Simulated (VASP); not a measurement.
Wanted: the native input for a VASP 6.6.1 run.

* Task: single point
* Functional: r2SCAN
* Potentials or basis: VASP PAW PBE potentials, release 64 (Si)
* Cutoff: 520 eV
* k mesh: 13 × 13 × 13
* Occupations: fermi-dirac, width 0.05 eV
* Spin: no spin polarisation
* Dipole correction: no
* Further INCAR settings: ALGO = Normal; EDIFF = 1e-06; NBANDS = 8

Si:

```
Si
1.0
    -1.63769    1.63769    1.32907
     1.63769   -1.63769    1.32907
     1.63769    1.63769   -1.32907
Si
1
Direct
  0.00000 0.00000 0.00000
```

The input as run:

POSCAR

```
Si
1.0
   -1.6376895151      1.6376895151      1.3290740111
    1.6376895151     -1.6376895151      1.3290740111
    1.6376895151      1.6376895151     -1.3290740111
Si
1
Direct
    0.0000000000      0.0000000000      0.0000000000
```

INCAR.step1

```
SYSTEM = Si
ALGO     = Normal         ! electronic algorithm
EDIFF    = 1E-4           ! SCF threshold, eV
ENCUT    = 520            ! plane-wave cutoff, eV
GGA      = PE             ! functional
ISMEAR   = -1             ! smearing method
LASPH    = .TRUE.         ! aspherical terms in the spheres
LCHARG   = .FALSE.        ! write CHGCAR
LREAL    = .FALSE.        ! projectors in reciprocal space
LWAVE    = .TRUE.         ! write WAVECAR
NBANDS   = 8              ! bands
NELM     = 100            ! most SCF steps
PREC     = Accurate       ! precision mode
SIGMA    = 0.05           ! smearing width, eV
```

INCAR.step2

```
SYSTEM = Si
ALGO     = Normal         ! electronic algorithm
EDIFF    = 1E-6           ! SCF threshold, eV
ENCUT    = 520            ! plane-wave cutoff, eV
ISIF     = 2              ! what is computed and relaxed
ISMEAR   = -1             ! smearing method
ISTART   = 1            
LASPH    = .TRUE.         ! aspherical terms in the spheres
LCHARG   = .FALSE.        ! write CHGCAR
LMIXTAU  = .TRUE.       
LREAL    = .FALSE.        ! projectors in reciprocal space
LWAVE    = .FALSE.        ! write WAVECAR
METAGGA  = R2SCAN         ! meta-GGA
NBANDS   = 8              ! bands
NELM     = 100            ! most SCF steps
PREC     = Accurate       ! precision mode
SIGMA    = 0.05           ! smearing width, eV
```

KPOINTS

```
k-points
0
G
  13 13 13
  0 0 0
```

Potentials or basis: VASP PAW PBE potentials, release 64 (Si).

Launch:

```console
$ cat potpaw_PBE.64/Si/POTCAR > POTCAR
$ cp INCAR.step1 INCAR
$ mpirun -np 1 vasp_std > vasp.out
$ cp INCAR.step2 INCAR
$ mpirun -np 1 vasp_std > vasp.out
```

It gave:

- Pressure: -1.8 GPa
- Band gap on the k mesh: zero (band 2 reaches 20.50 eV, above the bottom of band 3 at 6.64 eV)

Caveat: the PAW data sets were made with another functional, which shifts forces and pressure a little.

Run time: 81 s on 1 thread of Intel Xeon 8259CL, on a shared host, peak memory 0.13 GiB.
